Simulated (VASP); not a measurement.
# Mg3Rh7 in VASP: work function with PBE

Aim: the work function of Mg3Rh7 with PBE.

All numbers are computed with VASP 6.6.1; they aren't measurements. Logs are shortened: lines on timing, memory, paths and dates and some standing lists are left out, and cuts for length are marked.

## 1. The cell of the first run

The cell holds a slab with vacuum, 10 atoms: a = 2.757 Å, b = 4.714 Å, c = 23.712 Å, α = 90.00°, β = 90.00°, γ = 90.00°.

## 2. Work function, PBE (the (0 1 0) slab of MgRh3, cut from the database cell, not relaxed)

The input, INCAR:

```
  ALGO = Fast
  DIPOL = 0.5 0.5 0.500
  EDIFF = 1E-7
  ENCUT = 520
  GGA = PE
  IDIPOL = 3
  ISIF = 2
  ISMEAR = 0
  LASPH = True
  LCHARG = True
  LDIPOL = True
  LELF = True
  LREAL = False
  LVACPOTAV = True
  LVHAR = True
  LWAVE = False
  NELM = 100
  PREC = Accurate
  SIGMA = 0.05
```

The input, KPOINTS:

```
k-points
0
Gamma
  10 6 1
```

The input, POSCAR:

```
Mg3Rh7
1.0
    2.7570718200      0.0000000000      0.0000000000
    0.0000000000      4.7138036900      0.0000000000
    0.0000000000      0.0000000000     23.7120581400
Mg Rh
3 7
Direct
    0.0000000000      0.6657841000      0.3162947710
    0.5000000000      0.1657841000      0.5000000000
    0.0000000000      0.6657841000      0.6837052290
    0.5000000000      0.1785007300      0.3162947710
    0.0000000000      0.9945265800      0.4066940567
    0.5000000050      0.4945265850      0.4096007162
    0.0000000000      0.6785007300      0.5000000000
    0.5000000000      0.4945265800      0.5903992857
    0.0000000050      0.9945265850      0.5933059451
    0.5000000000      0.1785007300      0.6837052290
```

Potentials or basis: VASP PAW PBE potentials, release 64 (Mg, Rh_pv).

Command:

```
> cat potpaw_PBE.64/Mg/POTCAR potpaw_PBE.64/Rh_pv/POTCAR > POTCAR
> mpirun -np 1 vasp_std > vasp.out
```

OUTCAR:

```text
EDIFF = 1E-7
   ENCUT = 520
   GGA = PE
   ISIF = 2
   ISMEAR = 0
   LASPH = True
   LREAL = False
   NELM = 100
   PREC = Accurate

 ion  position               nearest neighbor table
   1  0.000  0.666  0.316-   5 2.65   4 2.68   4 2.68   6 2.73   6 2.73   4 2.78   4 2.78
   2  0.500  0.166  0.500-   6 2.65   8 2.65   7 2.68   7 2.68   5 2.73   5 2.73   9 2.73   9 2.73
                             7 2.78   7 2.78
   3  0.000  0.666  0.684-   9 2.65  10 2.68  10 2.68   8 2.73   8 2.73  10 2.78  10 2.78
   4  0.500  0.179  0.316-   6 2.67   1 2.68   1 2.68   5 2.69   5 2.69   1 2.78   1 2.78
   5  0.000  0.995  0.407-   1 2.65   7 2.67   4 2.69   4 2.69   2 2.73   2 2.73   6 2.73   6 2.73
                             6 2.73   6 2.73
   6  0.500  0.495  0.410-   2 2.65   4 2.67   7 2.69   7 2.69   1 2.73   1 2.73   5 2.73   5 2.73
                             5 2.73   5 2.73
   7  0.000  0.679  0.500-   5 2.67   9 2.67   2 2.68   2 2.68   6 2.69   6 2.69   8 2.69   8 2.69
                             2 2.78   2 2.78
   8  0.500  0.495  0.590-   2 2.65  10 2.67   7 2.69   7 2.69   3 2.73   3 2.73   9 2.73   9 2.73
                             9 2.73   9 2.73
   9  0.000  0.995  0.593-   3 2.65   7 2.67  10 2.69  10 2.69   2 2.73   2 2.73   8 2.73   8 2.73
                             8 2.73   8 2.73
  10  0.500  0.179  0.684-   8 2.67   3 2.68   3 2.68   9 2.69   9 2.69   3 2.78   3 2.78

  LATTYP: Found a simple orthorhombic cell.
 ALAT       =     2.7570718200
 B/A-ratio  =     1.7097137825
 C/A-ratio  =     8.6004499295

  Lattice vectors:

 A1 = (   2.7570718200,   0.0000000000,   0.0000000000)
 A2 = (   0.0000000000,   4.7138036900,   0.0000000000)
 A3 = (   0.0000000000,   0.0000000000,  23.7120581400)

Analysis of symmetry for initial positions (statically):
=====================================================================
 Subroutine PRICEL returns:
 Original cell was already a primitive cell.

 Routine SETGRP: Setting up the symmetry group for a
 simple orthorhombic supercell.

 Subroutine GETGRP returns: Found  4 space group operations
 (whereof  4 operations were pure point group operations)
 out of a pool of  8 trial point group operations.

The static configuration has the point symmetry C_2v.

Analysis of symmetry for dynamics (positions and initial velocities):
=====================================================================
 Subroutine PRICEL returns:
 Original cell was already a primitive cell.

 Routine SETGRP: Setting up the symmetry group for a
 simple orthorhombic supercell.

 Subroutine GETGRP returns: Found  4 space group operations
 (whereof  4 operations were pure point group operations)
 out of a pool of  8 trial point group operations.

The dynamic configuration has the point symmetry C_2v.

 Subroutine INISYM returns: Found  4 space group operations
 (whereof  4 operations are pure point group operations),
 and found     1 'primitive' translations

----------------------------------------------------------------------------------------

                                     Primitive cell

  volume of cell :     308.1689

  direct lattice vectors                    reciprocal lattice vectors
     2.757071820  0.000000000  0.000000000     0.362703645  0.000000000  0.000000000
     0.000000000  4.713803690  0.000000000     0.000000000  0.212142903  0.000000000
     0.000000000  0.000000000 23.712058140     0.000000000  0.000000000  0.042172636

  length of vectors
     2.757071820  4.713803690 23.712058140     0.362703645  0.212142903  0.042172636

  position of ions in fractional coordinates (direct lattice)
     0.000000000  0.665784100  0.316294771
     0.500000000  0.165784100  0.500000000
     0.000000000  0.665784100  0.683705229
     0.500000000  0.178500730  0.316294771
     0.000000000  0.994526580  0.406694057
     0.500000005  0.494526585  0.409600716
     0.000000000  0.678500730  0.500000000
     0.500000000  0.494526580  0.590399286
     0.000000005  0.994526585  0.593305945
     0.500000000  0.178500730  0.683705229

  ion indices of the primitive-cell ions
   primitive index   ion index
                 1           1
                 2           2
                 3           3
                 4           4
                 5           5
                 6           6
                 7           7
                 8           8
                 9           9
                10          10

----------------------------------------------------------------------------------------

 KPOINTS: k-points

Automatic generation of k-mesh.
 Grid dimensions read from file:
 generate k-points for:   10    6    1

 Generating k-lattice:

  Cartesian coordinates                     Fractional coordinates (reciprocal lattice)
     0.036270365  0.000000000  0.000000000     0.100000000  0.000000000  0.000000000
     0.000000000  0.035357151  0.000000000     0.000000000  0.166666667  0.000000000
     0.000000000  0.000000000  0.042172636     0.000000000  0.000000000  1.000000000

  Length of vectors
     0.036270365  0.035357151  0.042172636

  Shift w.r.t. Gamma in fractional coordinates (k-lattice)
     0.000000000  0.000000000  0.000000000

 Subroutine IBZKPT returns following result:
 ===========================================

 Found     24 irreducible k-points:

 Following reciprocal coordinates:
            Coordinates               Weight
  0.000000  0.000000  0.000000      1.000000
  0.100000  0.000000  0.000000      2.000000
  0.200000  0.000000  0.000000      2.000000
  0.300000  0.000000  0.000000      2.000000
  0.400000  0.000000  0.000000      2.000000
  0.500000  0.000000  0.000000      1.000000
[... 16 lines left out ...]
  0.400000  0.500000  0.000000      2.000000
  0.500000  0.500000  0.000000      1.000000
   k-points           NKPTS =     24   k-points in BZ     NKDIM =     24   number of bands    NBANDS=     66
   number of dos      NEDOS =    301   number of ions     NIONS =     10
   total plane-waves  NPLWV = 155520
   dimension x,y,z NGX =    24 NGY =   36 NGZ =  180
   dimension x,y,z NGXF=    48 NGYF=   72 NGZF=  360
   ions per type =               3   7
   NGX,Y,Z   is equivalent  to a cutoff of  14.47, 12.70, 12.62 a.u.
   NGXF,Y,Z  is equivalent  to a cutoff of  28.94, 25.39, 25.24 a.u.
 SYSTEM =  unknown system
   PREC   = accura    normal or accurate (medium, high low for compatibility)
   ISTART =      0    job   : 0-new  1-cont  2-samecut
   ICHARG =      2    charge: 1-file 2-atom 10-const
   ISPIN  =      1    spin polarized calculation?
   LNONCOLLINEAR =      F non collinear calculations
   LSORBIT =      F    spin-orbit coupling
   LASPH  =      T    aspherical Exc in radial PAW
   ENCUT  =  520.0 eV  38.22 Ry    6.18 a.u.   5.13  8.76 44.09*2*pi/ulx,y,z
   NELM   =    100;   NELMIN=  2; NELMDL= -5     # of ELM steps
   EDIFF  = 0.1E-06   stopping-criterion for ELM
   LREAL  =      F    real-space projection
   EDIFFG = 0.1E-05   stopping-criterion for IOM
   NSW    =      0    number of steps for IOM
   IBRION =     -1    ionic relax: 0-MD 1-quasi-New 2-CG
   NFREE  =      0    steps in history (QN), initial steepest desc. (CG)
   ISIF   =      2    stress and relaxation
   ISYM   =      2    0-nonsym 1-usesym 2-fastsym
   POTIM  = 0.5000    time-step for ionic-motion
   TEBEG  =    0.0;   TEEND  =   0.0 temperature during run
   PSTRESS=    0.0 pullay stress
   NELECT =     111.0000    total number of electrons
   NUPDOWN=      -1.0000    fix difference up-down
   EMIN   =  10.00;   EMAX   =-10.00  energy-range for DOS
   EFERMI =   0.00;   METHOD = LEGACY
   ISMEAR =     0;   SIGMA  =   0.05  broadening in eV -4-tet -1-fermi 0-gaus
   EFERMI_NEDOS =   21; number of points for ismear=-14 and -15
   IALGO  =     68    algorithm
   IMIX   =      4    mixing-type and parameters
     AMIX     =   0.40;   BMIX     =  1.00
     AMIX_MAG =   1.60;   BMIX_MAG =  1.00
  volume/ion in A,a.u.               =      30.82       207.96
  Fermi-wavevector in a.u.,A,eV,Ry     =   1.164804  2.201161 18.459957  1.356769
  Thomas-Fermi vector in A             =   2.301338
   LORBIT       =      0    0 simple, 1 ext, 2 COOP (PROOUT), +10 PAW based schemes
   GGA     = PE    functional components
   LHFCALC =     F    Hartree Fock is set to
   AEXX    =    0.0000 exact exchange contribution
   IVDW    =     0    specifies the selected vdW correction
   LEPSILON=     F    determine dielectric tensor
   LRPA    =     F    only Hartree local field effects (RPA)
 non-spin polarized calculation
 RMM-DIIS sequential band-by-band and
 Gauss-broadening in eV      SIGMA  =   0.05
  energy-cutoff  :      520.00
  volume of cell :      308.17
 maximum number of plane-waves:      8358
 NGX is ok and might be reduce to    24
   NGX = 11   NGY = 17   NGZ = 89

 number of electron     111.0000014 magnetization

 dipolmoment           0.000000      0.000000     -0.000001 electrons x Angstroem

 Free energy of the ion-electron system (eV)
  ---------------------------------------------------
  ext. energy  EPLUGINS =         0.00000000
  ---------------------------------------------------
  free energy    TOTEN  =       -55.41432179 eV

  energy without entropy =      -55.40392753  energy(sigma->0) =      -55.40912466

 E-fermi :   1.8841     XC(G=0):  -6.6613

 val. band max:        1.8637762420   @ k =   0.0000   0.5000   0.0000
 cond. band min:       1.8922189967   @ k =   0.5000   0.0000   0.0000
 fundamental gap:      0.0284427547
 Fermi energy:         1.8841312636

 k-point     1 :       0.0000    0.0000    0.0000
  band No.  band energies     occupation
      1     -44.8123      2.00000
      2     -44.7007      2.00000
      3     -44.5262      2.00000
      4     -44.4601      2.00000
      5     -44.4152      2.00000
      6     -44.3846      2.00000
[... 1645 lines left out ...]
     65       5.6321      0.00000
     66       5.8399      0.00000

------------------------ aborting loop because EDIFF is reached ----------------------------------------

  FORCE on cell =-STRESS in cart. coord.  units (eV):
  Direction    XX          YY          ZZ          XY          YZ          ZX
  --------------------------------------------------------------------------------------
  -------------------------------------------------------------------------------------
  Total        1.7530363      1.1586212      2.8726447      0.0000000      0.0000000      0.0000000
  in kB        9.1140763      6.0236986     14.9349464      0.0000000      0.0000000      0.0000000
  external PRESSURE =      10.0242404 kB  Pullay stress =       0.0000000 kB

 VOLUME and BASIS-vectors are now :
 -----------------------------------------------------------------------------
  energy-cutoff  :      520.00
  volume of cell :      308.17
      direct lattice vectors                 reciprocal lattice vectors
     2.757071820  0.000000000  0.000000000     0.362703645  0.000000000  0.000000000
     0.000000000  4.713803690  0.000000000     0.000000000  0.212142903  0.000000000
     0.000000000  0.000000000 23.712058140     0.000000000  0.000000000  0.042172636

 POSITION                                       TOTAL-FORCE (eV/Angst)
 -----------------------------------------------------------------------------------
      0.00000      3.13838      7.50000        -0.000000      0.098461     -0.600004
      1.37854      0.78147     11.85603        -0.000000     -0.002641      0.000000
      0.00000      3.13838     16.21206        -0.000000      0.098461      0.600004
      1.37854      0.84142      7.50000        -0.000000      0.040425      0.322726
      0.00000      4.68800      9.64355         0.000000     -0.037776     -0.106825
      1.37854      2.33110      9.71248        -0.000000      0.060623     -0.009696
      0.00000      3.19832     11.85603        -0.000000     -0.320823      0.000000
      1.37854      2.33110     13.99958        -0.000000      0.060623      0.009696
      0.00000      4.68800     14.06851        -0.000000     -0.037776      0.106825
      1.37854      0.84142     16.21206        -0.000000      0.040425     -0.322726
 -----------------------------------------------------------------------------------
    total drift:                               -0.000029     -0.000691     -0.000233

  FREE ENERGIE OF THE ION-ELECTRON SYSTEM (eV)
  ---------------------------------------------------
  free  energy   TOTEN  =       -55.4143217896 eV

  energy  without entropy=      -55.4039275340  energy(sigma->0) =      -55.40912466

 vacuum level on the upper side and lower side of the slab         6.420         6.420
```

Wall time 15 min (1 thread of Intel Xeon Platinum 8259CL at 2.50GHz (Skylake/Cascade Lake), shared host); peak memory 0.62 GiB.

Results:

* Free energy: -55.4143 eV
* Largest force: 0.608 eV/Å
* Band gap on the k mesh: none (metal or under the smearing width)
* Work function of the upper face: 4.54 eV
* Work function of the lower face: 4.54 eV

Forces in eV/Å, atoms in the order of the input:
```
Mg   0.000  0.098 -0.600
Mg   0.000 -0.003  0.000
Mg   0.000  0.098  0.600
Rh   0.000  0.040  0.323
Rh   0.000 -0.038 -0.107
Rh   0.000  0.061 -0.010
Rh   0.000 -0.321  0.000
Rh   0.000  0.061  0.010
Rh   0.000 -0.038  0.107
Rh   0.000  0.040 -0.323
```

Levels at points of the mesh, in eV from the Fermi level:
| k point | band 52 | band 53 | band 54 | band 55 | band 56 | band 57 | band 58 | band 59 | band 60 | band 61 |
| --- | --- | --- | --- | --- | --- | --- | --- | --- | --- | --- |
| (0.00, 0.00, 0.00) | -0.54 | -0.31 | -0.15 | -0.10 | 0.09 | 0.15 | 0.32 | 0.46 | 0.47 | 0.83 |
| (0.50, 0.00, 0.00) | -0.34 | 0.01 | 0.33 | 0.64 | 0.64 | 1.47 | 1.85 | 1.93 | 2.74 | 2.88 |
| (0.00, 0.50, 0.00) | -1.01 | -1.00 | -0.72 | -0.52 | -0.42 | -0.22 | -0.20 | -0.02 | 0.23 | 0.32 |
| (0.50, 0.50, 0.00) | 0.36 | 0.74 | 0.75 | 0.76 | 0.78 | 1.14 | 1.22 | 1.31 | 1.56 | 2.10 |
